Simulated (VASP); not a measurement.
These are PBE GGA, VASP's PBE PAW potentials (set 64) (plane waves; VASP) values and carry that method's errors. For the first row: Numerical set-up: 520 eV cut-off, 7×7×7 Γ-centred mesh, Gaussian smearing of 0.050 eV, potentials K_sv Br.

| system | energy (eV/atom) |
|---|---|
| KBr (rock salt) | -3.1118 |
| K atom | -0.1892 |
| Br atom | -0.2697 |

Atoms are spin-polarised in a large box without symmetry, with the spin fixed by Hund's rule, and may not be in the lowest state of each functional; no zero-point energy is added.

**Question.** What is the cohesive energy per atom of KBr?

**Answer.** The cohesive energy is the mean energy of the free atoms less the energy per atom of the crystal: (1×(-0.1892) + 1×(-0.2697))/2 − (-3.1118) = 2.882 eV/atom. Measured: 3.102 eV/atom at 0 K (as given by Klaus Doll et al., Physical review. B, Condensed matter (1998), arXiv:cond-mat/9801031; zero-point energy (Debye) added).
